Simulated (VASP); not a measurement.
# Cu3Sb (Pm-3m) in VASP: further runs

Cu3Sb is run at these levels: LDA, BLYP, PBEsol; tasks: single point.

Program: VASP 6.6.1. These are calculated values, not measurements. Logs are shortened: lines on timing, memory, paths and dates and some standing lists are left out, and cuts for length are marked.

**1. The cell of the first run**

It takes space group Pm-3m (No. 221, cubic). Conventional cell: a = 3.897 Å, b = 3.897 Å, c = 3.897 Å, α = 90.00°, β = 90.00°, γ = 90.00°. Within 3.6 Å of Cu (site symmetry 4/mmm) lie 8 Cu at 2.76 Å and 4 Sb at 2.76 Å. Within 3.6 Å of Sb (site symmetry m-3m) lie 12 Cu at 2.76 Å.

**2. Single point, LDA**

The input, INCAR:

```
SYSTEM = Cu3Sb
PREC     = Accurate       ! precision mode
ENCUT    = 520            ! plane-wave cutoff, eV
EDIFF    = 1E-7           ! SCF threshold, eV
ISMEAR   = 1              ! smearing method
SIGMA    = 0.15           ! smearing width, eV
LREAL    = .FALSE.        ! projectors in reciprocal space
LASPH    = .TRUE.         ! aspherical terms in the spheres
NELM     = 100            ! most SCF steps
ALGO     = Normal         ! electronic algorithm
ISIF     = 2              ! what is computed and relaxed
LWAVE    = .FALSE.        ! write WAVECAR
LCHARG   = .TRUE.         ! write CHGCAR
LELF     = .TRUE.         ! ELF
LVHAR    = .TRUE.       
NBANDS   = 27             ! bands
```

The input, KPOINTS:

```
regular mesh
0
G
  6 6 6
  0 0 0
```

The input, POSCAR:

```
Cu3Sb
1.0
    3.8973370000      0.0000000000      0.0000000000
    0.0000000000      3.8973370000      0.0000000000
    0.0000000000      0.0000000000      3.8973370000
Cu Sb
3 1
Direct
    0.5000000000      0.5000000000      0.0000000000
    0.5000000000      0.0000000000      0.5000000000
    0.0000000000      0.5000000000      0.5000000000
    0.0000000000      0.0000000000      0.0000000000
```

Potentials or basis: VASP PAW LDA potentials, release 64 (Cu, Sb).

Command:

```
cat potpaw_LDA.64/Cu/POTCAR potpaw_LDA.64/Sb/POTCAR > POTCAR
mpirun -np 1 vasp_std > vasp.out
```

OUTCAR:

```text
SYSTEM = Cu3Sb
   PREC = Accurate
   ENCUT = 520
   EDIFF = 1E-7
   ISMEAR = 1
   LREAL = .FALSE.
   LASPH = .TRUE.
   NELM = 100
   ISIF = 2

 ion  position               nearest neighbor table
   1  0.500  0.500  0.000-   2 2.76   3 2.76   4 2.76   2 2.76   3 2.76   2 2.76   4 2.76   2 2.76
                             3 2.76   4 2.76   3 2.76   4 2.76
   2  0.500  0.000  0.500-   1 2.76   3 2.76   4 2.76   1 2.76   4 2.76   1 2.76   3 2.76   1 2.76
                             3 2.76   4 2.76   4 2.76   3 2.76
   3  0.000  0.500  0.500-   1 2.76   2 2.76   4 2.76   1 2.76   4 2.76   2 2.76   4 2.76   4 2.76
                             1 2.76   2 2.76   1 2.76   2 2.76
   4  0.000  0.000  0.000-   1 2.76   2 2.76   3 2.76   2 2.76   3 2.76   1 2.76   3 2.76   3 2.76
                             1 2.76   2 2.76   2 2.76   1 2.76

  LATTYP: Found a simple cubic cell.
 ALAT       =     3.8973370000

  Lattice vectors:

 A1 = (   3.8973370000,   0.0000000000,   0.0000000000)
 A2 = (   0.0000000000,   3.8973370000,   0.0000000000)
 A3 = (   0.0000000000,   0.0000000000,   3.8973370000)

Analysis of symmetry for initial positions (statically):
=====================================================================
 Subroutine PRICEL returns:
 Original cell was already a primitive cell.

 Routine SETGRP: Setting up the symmetry group for a
 simple cubic supercell.

 Subroutine GETGRP returns: Found 48 space group operations
 (whereof 48 operations were pure point group operations)
 out of a pool of 48 trial point group operations.

The static configuration has the point symmetry O_h .

Analysis of symmetry for dynamics (positions and initial velocities):
=====================================================================
 Subroutine PRICEL returns:
 Original cell was already a primitive cell.

 Routine SETGRP: Setting up the symmetry group for a
 simple cubic supercell.

 Subroutine GETGRP returns: Found 48 space group operations
 (whereof 48 operations were pure point group operations)
 out of a pool of 48 trial point group operations.

The dynamic configuration has the point symmetry O_h .

 Subroutine INISYM returns: Found 48 space group operations
 (whereof 48 operations are pure point group operations),
 and found     1 'primitive' translations

----------------------------------------------------------------------------------------

                                     Primitive cell

  volume of cell :      59.1976

  direct lattice vectors                    reciprocal lattice vectors
     3.897337000  0.000000000  0.000000000     0.256585458  0.000000000  0.000000000
     0.000000000  3.897337000  0.000000000     0.000000000  0.256585458  0.000000000
     0.000000000  0.000000000  3.897337000     0.000000000  0.000000000  0.256585458

  length of vectors
     3.897337000  3.897337000  3.897337000     0.256585458  0.256585458  0.256585458

  position of ions in fractional coordinates (direct lattice)
     0.500000000  0.500000000  0.000000000
     0.500000000  0.000000000  0.500000000
     0.000000000  0.500000000  0.500000000
     0.000000000  0.000000000  0.000000000

  ion indices of the primitive-cell ions
   primitive index   ion index
                 1           1
                 2           2
                 3           3
                 4           4

----------------------------------------------------------------------------------------

 KPOINTS: regular mesh

Automatic generation of k-mesh.
 Grid dimensions read from file:
 generate k-points for:    6    6    6

 Generating k-lattice:

  Cartesian coordinates                     Fractional coordinates (reciprocal lattice)
     0.042764243  0.000000000  0.000000000     0.166666667  0.000000000  0.000000000
     0.000000000  0.042764243  0.000000000     0.000000000  0.166666667  0.000000000
     0.000000000  0.000000000  0.042764243     0.000000000  0.000000000  0.166666667

  Length of vectors
     0.042764243  0.042764243  0.042764243

  Shift w.r.t. Gamma in fractional coordinates (k-lattice)
     0.000000000  0.000000000  0.000000000

 Subroutine IBZKPT returns following result:
 ===========================================

 Found     20 irreducible k-points:

 Following reciprocal coordinates:
            Coordinates               Weight
  0.000000  0.000000  0.000000      1.000000
  0.166667  0.000000  0.000000      6.000000
  0.333333  0.000000  0.000000      6.000000
  0.500000  0.000000  0.000000      3.000000
  0.166667  0.166667  0.000000     12.000000
  0.333333  0.166667  0.000000     24.000000
[... 12 lines left out ...]
  0.500000  0.500000  0.333333      6.000000
  0.500000  0.500000  0.500000      1.000000
   k-points           NKPTS =     20   k-points in BZ     NKDIM =     20   number of bands    NBANDS=     27
   number of dos      NEDOS =    301   number of ions     NIONS =      4
   total plane-waves  NPLWV =  27000
   dimension x,y,z NGX =    30 NGY =   30 NGZ =   30
   dimension x,y,z NGXF=    60 NGYF=   60 NGZF=   60
   ions per type =               3   1
   NGX,Y,Z   is equivalent  to a cutoff of  12.80, 12.80, 12.80 a.u.
   NGXF,Y,Z  is equivalent  to a cutoff of  25.59, 25.59, 25.59 a.u.
 SYSTEM =  Cu3Sb
   PREC   = accura    normal or accurate (medium, high low for compatibility)
   ISTART =      0    job   : 0-new  1-cont  2-samecut
   ICHARG =      2    charge: 1-file 2-atom 10-const
   ISPIN  =      1    spin polarized calculation?
   LNONCOLLINEAR =      F non collinear calculations
   LSORBIT =      F    spin-orbit coupling
   LASPH  =      T    aspherical Exc in radial PAW
   ENCUT  =  520.0 eV  38.22 Ry    6.18 a.u.   7.25  7.25  7.25*2*pi/ulx,y,z
   NELM   =    100;   NELMIN=  2; NELMDL= -5     # of ELM steps
   EDIFF  = 0.1E-06   stopping-criterion for ELM
   LREAL  =      F    real-space projection
   EDIFFG = 0.1E-05   stopping-criterion for IOM
   NSW    =      0    number of steps for IOM
   IBRION =     -1    ionic relax: 0-MD 1-quasi-New 2-CG
   NFREE  =      0    steps in history (QN), initial steepest desc. (CG)
   ISIF   =      2    stress and relaxation
   ISYM   =      2    0-nonsym 1-usesym 2-fastsym
   POTIM  = 0.5000    time-step for ionic-motion
   TEBEG  =    0.0;   TEEND  =   0.0 temperature during run
   PSTRESS=    0.0 pullay stress
   NELECT =      38.0000    total number of electrons
   NUPDOWN=      -1.0000    fix difference up-down
   EMIN   =  10.00;   EMAX   =-10.00  energy-range for DOS
   EFERMI =   0.00;   METHOD = LEGACY
   ISMEAR =     1;   SIGMA  =   0.15  broadening in eV -4-tet -1-fermi 0-gaus
   EFERMI_NEDOS =   21; number of points for ismear=-14 and -15
   IALGO  =     38    algorithm
   IMIX   =      4    mixing-type and parameters
     AMIX     =   0.40;   BMIX     =  1.00
     AMIX_MAG =   1.60;   BMIX_MAG =  1.00
  volume/ion in A,a.u.               =      14.80        99.87
  Fermi-wavevector in a.u.,A,eV,Ry     =   1.412217  2.668703 27.134868  1.994357
  Thomas-Fermi vector in A             =   2.533988
   LORBIT       =      0    0 simple, 1 ext, 2 COOP (PROOUT), +10 PAW based schemes
   GGA     = CA    functional components
   LHFCALC =     F    Hartree Fock is set to
   AEXX    =    0.0000 exact exchange contribution
   IVDW    =     0    specifies the selected vdW correction
   LEPSILON=     F    determine dielectric tensor
   LRPA    =     F    only Hartree local field effects (RPA)
 non-spin polarized calculation
 Methfessel and Paxton  Order N= 1 SIGMA  =   0.15
  energy-cutoff  :      520.00
  volume of cell :       59.20
 maximum number of plane-waves:      1628
 NGX is ok and might be reduce to    30
   NGX = 15   NGY = 15   NGZ = 15

 number of electron      37.9999993 magnetization

 Free energy of the ion-electron system (eV)
  ---------------------------------------------------
  ext. energy  EPLUGINS =         0.00000000
  ---------------------------------------------------
  free energy    TOTEN  =       -18.44708936 eV

  energy without entropy =      -18.44532557  energy(sigma->0) =      -18.44650143

 E-fermi :   8.7089     XC(G=0): -12.2371

 val. band max:        8.6742534731   @ k =   0.3333   0.3333   0.3333
 cond. band min:       8.8382774517   @ k =   0.3333   0.3333   0.1667
 fundamental gap:      0.1640239787
 Fermi energy:         8.7089118283

 k-point     1 :       0.0000    0.0000    0.0000
  band No.  band energies     occupation
      1      -3.7494      2.00000
      2       3.7244      2.00000
      3       4.3948      2.00000
      4       4.3948      2.00000
      5       4.6482      2.00000
      6       4.6482      2.00000
[... 19 lines left out ...]
     26      17.5823      0.00000
     27      17.5823      0.00000

 k-point     2 :       0.1667    0.0000    0.0000
  band No.  band energies     occupation
      1      -3.5123      2.00000
      2       3.4082      2.00000
      3       4.0925      2.00000
      4       4.5273      2.00000
      5       4.5826      2.00000
      6       4.5826      2.00000
[... 19 lines left out ...]
     26      16.3927      0.00000
     27      17.3616      0.00000

 k-point     3 :       0.3333    0.0000    0.0000
  band No.  band energies     occupation
      1      -2.8893      2.00000
      2       1.7675      2.00000
      3       4.2893      2.00000
      4       4.4023      2.00000
      5       4.4023      2.00000
      6       4.7857      2.00000
[... 19 lines left out ...]
     26      16.9338      0.00000
     27      18.2790      0.00000

 k-point     4 :       0.5000    0.0000    0.0000
  band No.  band energies     occupation
      1      -2.4180      2.00000
      2       0.8371      2.00000
      3       4.3073      2.00000
      4       4.3073      2.00000
      5       4.4645      2.00000
      6       4.8460      2.00000
[... 19 lines left out ...]
     26      19.2917      0.00000
     27      19.2917      0.00000
[... 396 lines left out ...]
      4       4.1363      2.00000
      5       4.4583      2.00000
      6       4.7536      2.00000
[... 19 lines left out ...]
     26      20.1283      0.00000
     27      21.0393      0.00000

 k-point    19 :       0.5000    0.5000    0.3333
  band No.  band energies     occupation
      1      -1.0401      2.00000
      2       3.1810      2.00000
      3       3.1810      2.00000
      4       4.1413      2.00000
      5       4.1797      2.00000
      6       4.7502      2.00000
[... 19 lines left out ...]
     26      20.8754      0.00000
     27      22.1206      0.00000

 k-point    20 :       0.5000    0.5000    0.5000
  band No.  band energies     occupation
      1      -0.9028      2.00000
      2       4.1110      2.00000
      3       4.1110      2.00000
      4       4.1110      2.00000
      5       4.1313      2.00000
      6       4.1313      2.00000
[... 19 lines left out ...]
     26      21.6924      0.00000
     27      22.8207      0.00000

------------------------ aborting loop because EDIFF is reached ----------------------------------------

  FORCE on cell =-STRESS in cart. coord.  units (eV):
  Direction    XX          YY          ZZ          XY          YZ          ZX
  --------------------------------------------------------------------------------------
  -------------------------------------------------------------------------------------
  Total       -3.1624599     -3.1624599     -3.1624599     -0.0000000     -0.0000000      0.0000000
  in kB      -85.5917150    -85.5917150    -85.5917150     -0.0000000     -0.0000000      0.0000000
  external PRESSURE =     -85.5917150 kB  Pullay stress =       0.0000000 kB

 VOLUME and BASIS-vectors are now :
 -----------------------------------------------------------------------------
  energy-cutoff  :      520.00
  volume of cell :       59.20
      direct lattice vectors                 reciprocal lattice vectors
     3.897337000  0.000000000  0.000000000     0.256585458  0.000000000  0.000000000
     0.000000000  3.897337000  0.000000000     0.000000000  0.256585458  0.000000000
     0.000000000  0.000000000  3.897337000     0.000000000  0.000000000  0.256585458

 POSITION                                       TOTAL-FORCE (eV/Angst)
 -----------------------------------------------------------------------------------
      1.94867      1.94867      0.00000         0.000000      0.000000      0.000000
      1.94867      0.00000      1.94867         0.000000      0.000000      0.000000
      0.00000      1.94867      1.94867         0.000000      0.000000      0.000000
      0.00000      0.00000      0.00000         0.000000      0.000000      0.000000
 -----------------------------------------------------------------------------------
    total drift:                                0.000000      0.000000     -0.000000

  FREE ENERGIE OF THE ION-ELECTRON SYSTEM (eV)
  ---------------------------------------------------
  free  energy   TOTEN  =       -18.4470893581 eV

  energy  without entropy=      -18.4453255672  energy(sigma->0) =      -18.44650143
```

Run time: 36 s. Hardware: 1 thread of Intel Xeon Platinum 8488C (Sapphire Rapids), shared host; peak memory 0.16 GiB.

What came out:

| Quantity | Value |
| --- | --- |
| Free energy | -18.4471 eV |
| Pressure | -8.6 GPa |
| Band gap on the k mesh | zero (band 19 reaches 9.59 eV, above the bottom of band 20 at 7.30 eV) |

Levels at points of the mesh, in eV from the Fermi level:
```tsv
k point	band 15	band 16	band 17	band 18	band 19	band 20	band 21	band 22	band 23	band 24
(0.00, 0.00, 0.00)	-2.30	-2.30	-2.19	-2.19	-2.19	0.37	3.18	3.18	7.30	7.30
(0.50, 0.00, 0.00)	-2.86	-2.53	-2.19	0.84	0.84	1.41	3.17	3.17	4.05	4.27
(0.50, 0.50, 0.00)	-2.87	-2.74	-2.71	-1.79	-1.79	2.52	3.80	5.45	5.45	6.03
(0.50, 0.50, 0.50)	-2.88	-2.32	-2.32	-2.32	-1.96	-1.41	0.77	0.77	0.77	12.98
```

Caveat: spin-orbit coupling is left out, which moves the levels of the heavy elements.

**3. Single point, BLYP**

The input, INCAR:

```
PREC = Accurate ; ENCUT = 520
EDIFF = 1E-7 ; ISMEAR = 1
SIGMA = 0.15 ; LREAL = False
LASPH = True ; NELM = 80
ALGO = Normal ; ISIF = 2
LWAVE = False ; LCHARG = False
GGA = B5 ; ALDAX = 1.0
AGGAX = 1.0 ; AGGAC = 1.0
ALDAC = 0.0 ; NBANDS = 27
```

The input, KPOINTS:

```
regular mesh
0
Gamma
  6 6 6
```

POSCAR is that of step 2.

Potentials or basis: VASP PAW PBE potentials, release 64 (Cu, Sb).

Command:

```
cat potpaw_PBE.64/Cu/POTCAR potpaw_PBE.64/Sb/POTCAR > POTCAR
mpirun -np 1 vasp_std > vasp.out
```

Wall time 63 s (1 thread of Intel Xeon Platinum 8488C (Sapphire Rapids), shared host); peak memory 0.18 GiB.

It converged, with:

| Item | Value |
| --- | --- |
| Free energy | -11.5243 eV |
| Pressure | 9.3 GPa |
| Band gap on the k mesh | zero (band 19 reaches 10.32 eV, above the bottom of band 20 at 7.99 eV) |

Levels at points of the mesh, in eV from the Fermi level:
```csv
k point,band 15,band 16,band 17,band 18,band 19,band 20,band 21,band 22,band 23,band 24
"(0.00, 0.00, 0.00)",-2.28,-2.28,-2.27,-2.27,-2.27,0.32,3.21,3.21,7.32,7.32
"(0.50, 0.00, 0.00)",-2.93,-2.61,-2.27,0.81,0.81,1.39,3.26,3.26,4.23,4.32
"(0.50, 0.50, 0.00)",-2.92,-2.79,-2.78,-1.86,-1.86,2.47,3.94,5.56,5.56,6.00
"(0.50, 0.50, 0.50)",-2.95,-2.40,-2.40,-2.40,-2.03,-1.28,0.74,0.74,0.74,13.00
```

Caveat: the PAW data sets were made with another functional, which shifts forces and pressure a little; spin-orbit coupling is left out, which moves the levels of the heavy elements.

**4. Single point, PBEsol**

The input, INCAR:

```
  PREC = Accurate
  ENCUT = 520
  EDIFF = 1E-7
  ISMEAR = 1
  SIGMA = 0.15
  LREAL = F
  LASPH = T
  NELM = 100
  ALGO = Normal
  ISIF = 2
  LWAVE = F
  LCHARG = T
  GGA = PS
  LELF = T
  LVHAR = T
  NBANDS = 27
```

KPOINTS is that of step 3.

POSCAR is that of step 3.

Command:

```
cat potpaw_PBE.64/Cu/POTCAR potpaw_PBE.64/Sb/POTCAR > POTCAR
mpirun -np 1 vasp_std > vasp.out
```

Wall time 37 s (1 thread of Intel Xeon Platinum 8488C (Sapphire Rapids), shared host); peak memory 0.18 GiB.

It converged, with:

```yaml
Free_energy: -17.1669 eV
Pressure: -4.7 GPa
Band_gap_on_the_k_mesh: zero (band 19 reaches 9.60 eV, above the bottom of band 20 at 7.27 eV)
```

Levels at points of the mesh, in eV from the Fermi level:
```csv
k point,band 15,band 16,band 17,band 18,band 19,band 20,band 21,band 22,band 23,band 24
"(0.00, 0.00, 0.00)",-2.34,-2.33,-2.14,-2.14,-2.14,0.42,3.17,3.17,7.32,7.32
"(0.50, 0.00, 0.00)",-2.81,-2.48,-2.14,0.84,0.84,1.45,3.14,3.14,3.99,4.24
"(0.50, 0.50, 0.00)",-2.83,-2.69,-2.66,-1.75,-1.75,2.52,3.78,5.44,5.44,6.06
"(0.50, 0.50, 0.50)",-2.83,-2.27,-2.27,-2.27,-1.91,-1.47,0.79,0.79,0.79,13.04
```

Caveat: the PAW data sets were made with another functional, which shifts forces and pressure a little; spin-orbit coupling is left out, which moves the levels of the heavy elements.

**5. The runs side by side**

```tsv
level	potentials or basis	gap on the mesh (eV)	pressure (GPa)
LDA	VASP PAW LDA potentials, release 64 (Cu, Sb)	none	-8.6
BLYP	VASP PAW PBE potentials, release 64 (Cu, Sb)	none	9.3
PBEsol	VASP PAW PBE potentials, release 64 (Cu, Sb)	none	-4.7
```

Alike in all rows: task single point; no spin polarisation; cell as given; k mesh 6 × 6 × 6; cutoff (eV) 520; smearing methfessel-paxton 0.15 eV.

Caveats: spin-orbit coupling is left out, which moves the levels of the heavy elements; the PAW data sets were made with another functional, which shifts forces and pressure a little (some runs).

Total energies depend on the potentials used, so only differences within one code and one set of settings carry meaning.
